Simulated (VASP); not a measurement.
# VSe2 under strain, part 2 of 7

Aim: follow the pressure of VSe2 through compression, expansion and shear. All runs use PBEsol. Left out of this account: 1 further run (fields: a reference on another mesh). The start is a computed cell from the Materials Project.

VASP 6.6.1; PBEsol, spin-polarised from a ferromagnetic start (one magnetic atom a cell); plane waves and PAW (V_sv, Se).

Still holding for the runs below: The cell holds one magnetic atom, so no antiferromagnetic order fits into it. Spin-orbit coupling is off here; it would split degenerate levels.

So far, pressure (GPa): step 2 (bands, cell as listed) -4.90.

## 3. Bands, volume times 1.04

The cell is expanded evenly, with fractional positions held.

Contents of INCAR:

```
SYSTEM = VSe2
PREC = Accurate
ENCUT = 400
EDIFF = 1E-06
NELM = 100
ISMEAR = -1
SIGMA = 0.05
LREAL = .FALSE.
ALGO = Normal
GGA = PS
NBANDS = 29
ISPIN = 2
MAGMOM = 2 0 0
LASPH = .TRUE.
LMAXMIX = 4
LORBIT = 11
LWAVE = .FALSE.
LCHARG = .FALSE.
KPAR = 4
```

Contents of POSCAR:

```
VSe2
1.0
    3.4713974083      0.0000000000      0.0000000000
   -1.7356987041      3.0063183422      0.0000000000
    0.0000000000      0.0000000000      6.4332661387
V Se
1 2
Direct
    0.0000000000      0.0000000000      0.0000000000
    0.6666666700      0.3333333300      0.7587290600
    0.3333333300      0.6666666700      0.2412709400
```

Contents of KPOINTS:

```
Automatic mesh
0
Gamma
10 10 5
0 0 0
```

Contents of KPOINTS_OPT:

```
Line mode
16
Line-mode
Reciprocal
  0.00000000   0.00000000   0.00000000 GAMMA
  0.50000000   0.00000000   0.00000000 M

  0.50000000   0.00000000   0.00000000 M
  0.33333333   0.33333333   0.00000000 K

  0.33333333   0.33333333   0.00000000 K
  0.00000000   0.00000000   0.00000000 GAMMA

  0.00000000   0.00000000   0.00000000 GAMMA
  0.00000000   0.00000000   0.50000000 A

  0.00000000   0.00000000   0.50000000 A
  0.50000000   0.00000000   0.50000000 L

  0.50000000   0.00000000   0.50000000 L
  0.33333333   0.33333333   0.50000000 H

  0.33333333   0.33333333   0.50000000 H
  0.00000000   0.00000000   0.50000000 A

  0.50000000   0.00000000   0.50000000 L
  0.50000000   0.00000000   0.00000000 M

  0.33333333   0.33333333   0.00000000 K
  0.33333333   0.33333333   0.50000000 H
```

PAW data sets: V_sv and Se (PBE family, release 64).

The run is started by

```
mpirun -np 4 vasp_std
```

The log of the run:

```text
[banner, memory and clock lines left out]
running    4 mpi-ranks, on    1 nodes
 distrk:  each k-point on    1 cores,    4 groups
 distr:  one band on    1 cores,    1 groups

 POSCAR found type information on POSCAR V Se
 POSCAR found :  2 types and       3 ions
 [... a notice as in an earlier step ...]

 LDA part: xc-table for (Slater+PW92), standard interpolation
 POSCAR, INCAR and KPOINTS ok, starting setup
 FFT: planning ... GRIDC
 FFT: planning ... GRID_SOFT
 FFT: planning ... GRID
 WAVECAR not read
 entering main loop
       N       E                     dE             d eps       ncg     rms          rms(c)
DAV:   1     0.165793169017E+03    0.16579E+03   -0.98207E+03  7016   0.660E+02
DAV:   2    -0.141514799929E+02   -0.17994E+03   -0.17236E+03  7438   0.216E+02
DAV:   3    -0.222704925597E+02   -0.81190E+01   -0.80469E+01  8200   0.470E+01
DAV:   4    -0.223279763666E+02   -0.57484E-01   -0.57464E-01  7649   0.428E+00
DAV:   5    -0.223282984820E+02   -0.32212E-03   -0.32211E-03  7972   0.346E-01    0.200E+01
DAV:   6    -0.262559648052E+02   -0.39277E+01   -0.65638E+01  7390   0.348E+01    0.293E+01
DAV:   7    -0.203058399016E+02    0.59501E+01   -0.97663E+01  7852   0.398E+01    0.977E+00
DAV:   8    -0.194481773788E+02    0.85766E+00   -0.19734E+00  7551   0.666E+00    0.421E+00
DAV:   9    -0.193128156505E+02    0.13536E+00   -0.44561E-01  7758   0.294E+00    0.138E+00
DAV:  10    -0.193073132662E+02    0.55024E-02   -0.56162E-02  7676   0.103E+00    0.795E-01
DAV:  11    -0.193114309395E+02   -0.41177E-02   -0.31275E-02  7341   0.552E-01    0.203E-01
DAV:  12    -0.193121741582E+02   -0.74322E-03   -0.19919E-03  7508   0.187E-01    0.177E-01
DAV:  13    -0.193126849895E+02   -0.51083E-03   -0.12418E-03  7402   0.115E-01    0.106E-01
DAV:  14    -0.193128146983E+02   -0.12971E-03   -0.52831E-04  7731   0.714E-02    0.527E-02
DAV:  15    -0.193128281822E+02   -0.13484E-04   -0.10841E-04  7528   0.421E-02    0.167E-02
DAV:  16    -0.193128299940E+02   -0.18118E-05   -0.14956E-05  7732   0.142E-02    0.709E-03
DAV:  17    -0.193128298092E+02    0.18476E-06   -0.12981E-06  5068   0.381E-03
   1 F= -.19312830E+02 E0= -.19307203E+02  d E =-.112534E-01  mag=     0.8515
 Start KPOINTS_OPT (optional k-point list driver)
k-point batch [1-58\144]
       N       E                     dE             ncg
DAV:   1    -0.942903747077E+04   -0.36008E+05     7120
DAV:   2    -0.194324244102E+05   -0.10003E+05     7498
DAV:   3    -0.198471351181E+05   -0.41471E+03     8096
DAV:   4    -0.198501580933E+05   -0.30230E+01     7694
DAV:   5    -0.198501768556E+05   -0.18762E-01     7823
DAV:   6    -0.198501770944E+05   -0.23878E-03     7768
DAV:   7    -0.198501770982E+05   -0.38404E-05     6641
DAV:   8    -0.198501770984E+05   -0.22001E-06     5419
[...]
k-point batch [117-144\144]
       N       E                     dE             ncg
DAV:   1     0.146829459148E+05   -0.27551E+05     3560
DAV:   2     0.100839884533E+05   -0.45990E+04     3645
DAV:   3     0.988044043570E+04   -0.20355E+03     3860
DAV:   4     0.987903513434E+04   -0.14053E+01     3673
DAV:   5     0.987902675609E+04   -0.83782E-02     3752
DAV:   6     0.987902665309E+04   -0.10300E-03     3825
DAV:   7     0.987902665150E+04   -0.15890E-05     3025
DAV:   8     0.987902665139E+04   -0.11315E-06     2535
```

Run time: 40 s. Hardware: 4 MPI ranks of Intel Xeon 6975P-C (Granite Rapids), shared host; peak memory 1.3 GiB.

OUTCAR, selected parts (step 3):

```text
  LATTYP: Found a hexagonal cell.
 ALAT       =     3.4713974083
 C/A-ratio  =     1.8532208739

The static configuration has the point symmetry D_3d.

 Found     58 irreducible k-points:

   ENCUT  =  400.0 eV  29.40 Ry    5.42 a.u.   5.66  5.66 10.49*2*pi/ulx,y,z

   NELECT =      25.0000    total number of electrons

 E-fermi :   4.1484

 spin component 1
 k-point     1 :       0.0000    0.0000    0.0000
  band No.  band energies     occupation
    ...
      9       1.6391      1.00000
     10       3.5695      0.99999
     11       3.5695      0.99999
     12       3.6533      0.99995
     13       3.7235      0.99980
     14       4.7444      0.00001
     15       4.7444      0.00001
     16       6.9882      0.00000
     17       6.9882      0.00000
     18       9.3728      0.00000
    ...

 k-point     2 :       0.1000    0.0000    0.0000
  band No.  band energies     occupation
    ...
      9       1.6756      1.00000
     10       3.1038      1.00000
     11       3.3566      1.00000
     12       3.6506      0.99995
     13       3.7577      0.99960
     14       4.5206      0.00059
     15       4.8315      0.00000
     16       6.5277      0.00000
     17       6.9049      0.00000
     18       9.9310      0.00000
    ...

 k-point     3 :       0.2000    0.0000    0.0000
  band No.  band energies     occupation
    ...
      9       1.7430      1.00000
     10       1.7895      1.00000
     11       3.0039      1.00000
     12       3.4769      1.00000
     13       3.5594      0.99999
     14       4.4875      0.00113
     15       4.8271      0.00000
     16       6.2258      0.00000
     17       6.8136      0.00000
     18      10.7409      0.00000
    ...

 k-point     4 :       0.3000    0.0000    0.0000
  band No.  band energies     occupation
    ...
      9       0.5736      1.00000
     10       1.7295      1.00000
     11       2.6930      1.00000
     12       2.8281      1.00000
     13       3.4400      1.00000
     14       4.6094      0.00010
     15       4.6160      0.00009
     16       6.4611      0.00000
     17       6.8397      0.00000
     18      10.5509      0.00000
    ...

  Total       -3.4664544     -3.4664544     -2.2500291     -0.0000000      0.0000000      0.0000000
  in kB      -82.7228063    -82.7228063    -53.6942652     -0.0000000      0.0000000      0.0000000
  external PRESSURE =     -73.0466259 kB  Pullay stress =       0.0000000 kB

  energy-cutoff  :      400.00
  volume of cell :       67.14
      direct lattice vectors                 reciprocal lattice vectors
     3.471397408  0.000000000  0.000000000     0.288068430  0.166316385  0.000000000
    -1.735698704  3.006318342  0.000000000     0.000000000  0.332632771  0.000000000
     0.000000000  0.000000000  6.433266139     0.000000000  0.000000000  0.155442038

 POSITION                                       TOTAL-FORCE (eV/Angst)
 -----------------------------------------------------------------------------------
      0.00000      0.00000      0.00000         0.000000      0.000000      0.000000
      1.73570      1.00211      4.88111         0.000000     -0.000000      0.515163
     -0.00000      2.00421      1.55216        -0.000000      0.000000     -0.515163
 -----------------------------------------------------------------------------------
    total drift:                               -0.000000     -0.000000     -0.000000

  FREE ENERGIE OF THE ION-ELECTRON SYSTEM (eV)
  ---------------------------------------------------
  free  energy   TOTEN  =       -19.3128298092 eV

  energy  without entropy=      -19.3015764490  energy(sigma->0) =      -19.30720313

 total charge
# of ion       s       p       d       tot
------------------------------------------
    1        2.234   6.191   2.960  11.384
    2        1.479   2.288   0.040   3.808
    3        1.479   2.288   0.040   3.808
--------------------------------------------------
tot          5.192  10.767   3.040  18.999

 magnetization (x)
# of ion       s       p       d       tot
------------------------------------------
    1        0.014   0.006   0.920   0.940
    2       -0.001  -0.077   0.005  -0.073
    3       -0.001  -0.077   0.005  -0.073
--------------------------------------------------
tot          0.011  -0.147   0.929   0.794

[... 3 parts as in an earlier step ...]

[... 11 further parts left out ...]
```

This step gave:

```yaml
free_energy_toten: -19.31 eV
energy_at_zero_smearing: -19.31 eV
fermi_energy: 4.148 eV
pressure: -7.305 GPa
moment_of_the_cell_from_the_last_line_of_the_log: 0.8515 μB
```

Spin moment in the PAW sphere by atom:

| atom | spin moment in the PAW sphere (μB) |
| --- | --- |
| V1 | 0.940 |
| Se2 | -0.073 |
| Se3 | -0.073 |

Spin up. Electronic bands along the path, in eV, zero at the Fermi level; # counts the bands kept:

| point | #4 | #5 | #6 | #7 | #8 | #9 | #10 | #11 |
| --- | --- | --- | --- | --- | --- | --- | --- | --- |
| Γ | -0.58 | -0.58 | -0.50 | -0.42 | 0.60 | 0.60 | 2.84 | 2.84 |
| 0.53 of the way | -2.40 | -1.29 | -1.17 | -0.67 | 0.42 | 0.55 | 2.22 | 2.67 |
| M | -2.63 | -2.58 | -1.24 | -0.82 | 0.13 | 0.55 | 2.39 | 2.78 |
| 0.53 of the way | -2.93 | -2.68 | -2.47 | -0.05 | 0.28 | 0.50 | 1.85 | 2.23 |
| K | -2.83 | -2.73 | -2.73 | 0.07 | 0.47 | 0.47 | 1.76 | 1.76 |
| 0.47 of the way | -2.53 | -2.25 | -1.27 | -0.41 | 0.47 | 0.64 | 1.71 | 2.68 |
| Γ | -0.58 | -0.58 | -0.50 | -0.42 | 0.60 | 0.60 | 2.84 | 2.84 |
| 0.47 of the way | -1.54 | -0.58 | -0.58 | -0.02 | 0.55 | 0.55 | 2.90 | 2.90 |
| A | -2.49 | -0.58 | -0.58 | 0.07 | 0.50 | 0.50 | 2.98 | 2.98 |
| 0.53 of the way | -2.42 | -1.65 | -1.26 | -0.65 | 0.63 | 0.69 | 1.71 | 2.51 |
| L | -2.65 | -1.68 | -1.06 | -1.03 | 0.13 | 0.53 | 2.49 | 2.88 |
| 0.53 of the way | -2.95 | -2.46 | -2.04 | -0.26 | 0.25 | 0.40 | 2.02 | 2.80 |
| H | -3.21 | -2.47 | -2.47 | 0.08 | 0.22 | 0.22 | 2.38 | 2.38 |
| 0.47 of the way | -2.43 | -2.32 | -1.57 | -0.28 | 0.26 | 0.73 | 1.85 | 2.10 |
| A | -2.49 | -0.58 | -0.58 | 0.07 | 0.50 | 0.50 | 2.98 | 2.98 |
| jump to L | -2.65 | -1.68 | -1.06 | -1.03 | 0.13 | 0.53 | 2.49 | 2.88 |
| 0.47 of the way | -2.62 | -2.11 | -1.14 | -0.90 | 0.13 | 0.54 | 2.61 | 2.66 |
| M | -2.63 | -2.58 | -1.24 | -0.82 | 0.13 | 0.55 | 2.39 | 2.78 |
| jump to K | -2.83 | -2.73 | -2.73 | 0.07 | 0.47 | 0.47 | 1.76 | 1.76 |
| 0.47 of the way | -2.99 | -2.61 | -2.61 | 0.07 | 0.35 | 0.35 | 2.03 | 2.03 |
| H | -3.21 | -2.47 | -2.47 | 0.08 | 0.22 | 0.22 | 2.38 | 2.38 |

Of the projections kept (V, Se), the largest for each band there; the rest of the weight can lie on other orbitals:

| point | #4 | #5 | #6 | #7 | #8 | #9 | #10 | #11 |
| --- | --- | --- | --- | --- | --- | --- | --- | --- |
| Γ | V 0.98 | V 0.98 | Se 0.97 | V 0.93 | Se 0.97 | Se 0.97 | Se 0.52 | Se 0.52 |
| M | Se 0.91 | V 0.59 | Se 0.92 | V 0.85 | V 1.00 | V 0.96 | V 0.78 | V 0.59 |
| K | Se 0.88 | Se 0.62 | Se 0.62 | V 0.96 | V 0.87 | V 0.87 | V 0.82 | V 0.82 |
| Γ | V 0.98 | V 0.98 | Se 0.97 | V 0.93 | Se 0.97 | Se 0.97 | Se 0.52 | Se 0.52 |
| A | V 0.67 | V 0.98 | V 0.98 | V 0.85 | Se 0.97 | Se 0.97 | Se 0.52 | Se 0.52 |
| L | V 0.57 | Se 0.91 | Se 0.92 | V 0.89 | V 1.00 | V 0.96 | V 0.62 | V 0.73 |

Spin down. Electronic bands along the path, in eV, zero at the Fermi level; # counts the bands kept:

| point | #3 | #4 | #5 | #6 | #7 | #8 | #9 | #10 |
| --- | --- | --- | --- | --- | --- | --- | --- | --- |
| Γ | -2.23 | -0.53 | 0.35 | 0.35 | 0.45 | 0.51 | 0.51 | 3.07 |
| 0.53 of the way | -3.13 | -2.17 | -1.11 | -1.01 | 0.13 | 1.20 | 1.24 | 2.59 |
| M | -2.83 | -2.62 | -2.33 | -1.29 | -0.06 | 1.08 | 1.53 | 2.81 |
| 0.53 of the way | -2.98 | -2.82 | -2.56 | -2.41 | 0.72 | 1.15 | 1.42 | 2.31 |
| K | -4.11 | -2.83 | -2.61 | -2.61 | 1.04 | 1.31 | 1.31 | 2.20 |
| 0.47 of the way | -3.48 | -2.38 | -2.02 | -1.16 | 0.47 | 1.21 | 1.37 | 2.08 |
| Γ | -2.23 | -0.53 | 0.35 | 0.35 | 0.45 | 0.51 | 0.51 | 3.07 |
| 0.47 of the way | -2.22 | -1.48 | 0.35 | 0.35 | 0.46 | 0.46 | 0.78 | 3.13 |
| A | -2.21 | -2.21 | 0.34 | 0.34 | 0.41 | 0.41 | 0.94 | 3.21 |
| 0.53 of the way | -2.87 | -2.20 | -1.64 | -0.97 | 0.14 | 1.26 | 1.43 | 2.19 |
| L | -2.85 | -2.42 | -1.67 | -1.10 | -0.26 | 1.07 | 1.50 | 2.86 |
| 0.53 of the way | -3.02 | -2.82 | -2.32 | -1.97 | 0.48 | 1.15 | 1.35 | 2.41 |
| H | -4.13 | -3.22 | -2.31 | -2.31 | 1.04 | 1.07 | 1.07 | 2.77 |
| 0.47 of the way | -2.87 | -2.27 | -2.06 | -1.56 | 0.63 | 0.86 | 1.55 | 2.24 |
| A | -2.21 | -2.21 | 0.34 | 0.34 | 0.41 | 0.41 | 0.94 | 3.21 |
| jump to L | -2.85 | -2.42 | -1.67 | -1.10 | -0.26 | 1.07 | 1.50 | 2.86 |
| 0.47 of the way | -2.89 | -2.38 | -2.06 | -1.18 | -0.15 | 1.08 | 1.51 | 2.98 |
| M | -2.83 | -2.62 | -2.33 | -1.29 | -0.06 | 1.08 | 1.53 | 2.81 |
| jump to K | -4.11 | -2.83 | -2.61 | -2.61 | 1.04 | 1.31 | 1.31 | 2.20 |
| 0.47 of the way | -4.20 | -2.99 | -2.47 | -2.47 | 1.04 | 1.18 | 1.18 | 2.45 |
| H | -4.13 | -3.22 | -2.31 | -2.31 | 1.04 | 1.07 | 1.07 | 2.77 |

Of the projections kept (V, Se), the largest for each band there; the rest of the weight can lie on other orbitals:

| point | #3 | #4 | #5 | #6 | #7 | #8 | #9 | #10 |
| --- | --- | --- | --- | --- | --- | --- | --- | --- |
| Γ | V 0.59 | Se 0.97 | V 0.98 | V 0.98 | V 0.93 | Se 0.97 | Se 0.97 | V 0.53 |
| M | Se 0.55 | Se 0.92 | V 0.52 | Se 0.93 | V 0.86 | V 1.00 | V 0.97 | V 0.81 |
| K | Se 0.71 | Se 0.89 | Se 0.68 | Se 0.68 | V 0.97 | V 0.89 | V 0.89 | V 0.85 |
| Γ | V 0.59 | Se 0.97 | V 0.98 | V 0.98 | V 0.93 | Se 0.97 | Se 0.97 | V 0.53 |
| A | V 0.60 | V 0.60 | V 0.98 | V 0.98 | Se 0.97 | Se 0.97 | V 0.87 | V 0.53 |
| L | Se 0.57 | V 0.50 | Se 0.92 | Se 0.92 | V 0.90 | V 1.00 | V 0.97 | V 0.68 |

Force by atom:

| atom | x (eV/Å) | y (eV/Å) | z (eV/Å) | size |
| --- | --- | --- | --- | --- |
| V1 | 0.000 | 0.000 | 0.000 | 0.000 |
| Se2 | 0.000 | 0.000 | 0.515 | 0.515 |
| Se3 | 0.000 | 0.000 | -0.515 | 0.515 |

 The pressure is -7.30 GPa.

Between step 2 and this run (cell volume +4.0 %) the value for the pressure moves from -4.90 GPa to -7.30 GPa.

(Continued in part 3 of 7.)

[Lines on the potential files, build, host, timing and source positions are cut from VASP's logs without a mark.]

[Logs are printed without paths, hosts, clocks, repeated set-up lines and the standing remarks that a program may print on its own settings, such as how far it seeks lower states.]

[Hosts, paths, dates, database ids (printed as entryN), source tags and the programs' standing remarks are cut or masked in the printed files.]

[A measured line is paired with the nearest computed mode of its activity, which favours agreement.]

[In band tables of VASP the shares of atoms and orbitals are scaled to a sum of 1 inside the atoms' spheres.]
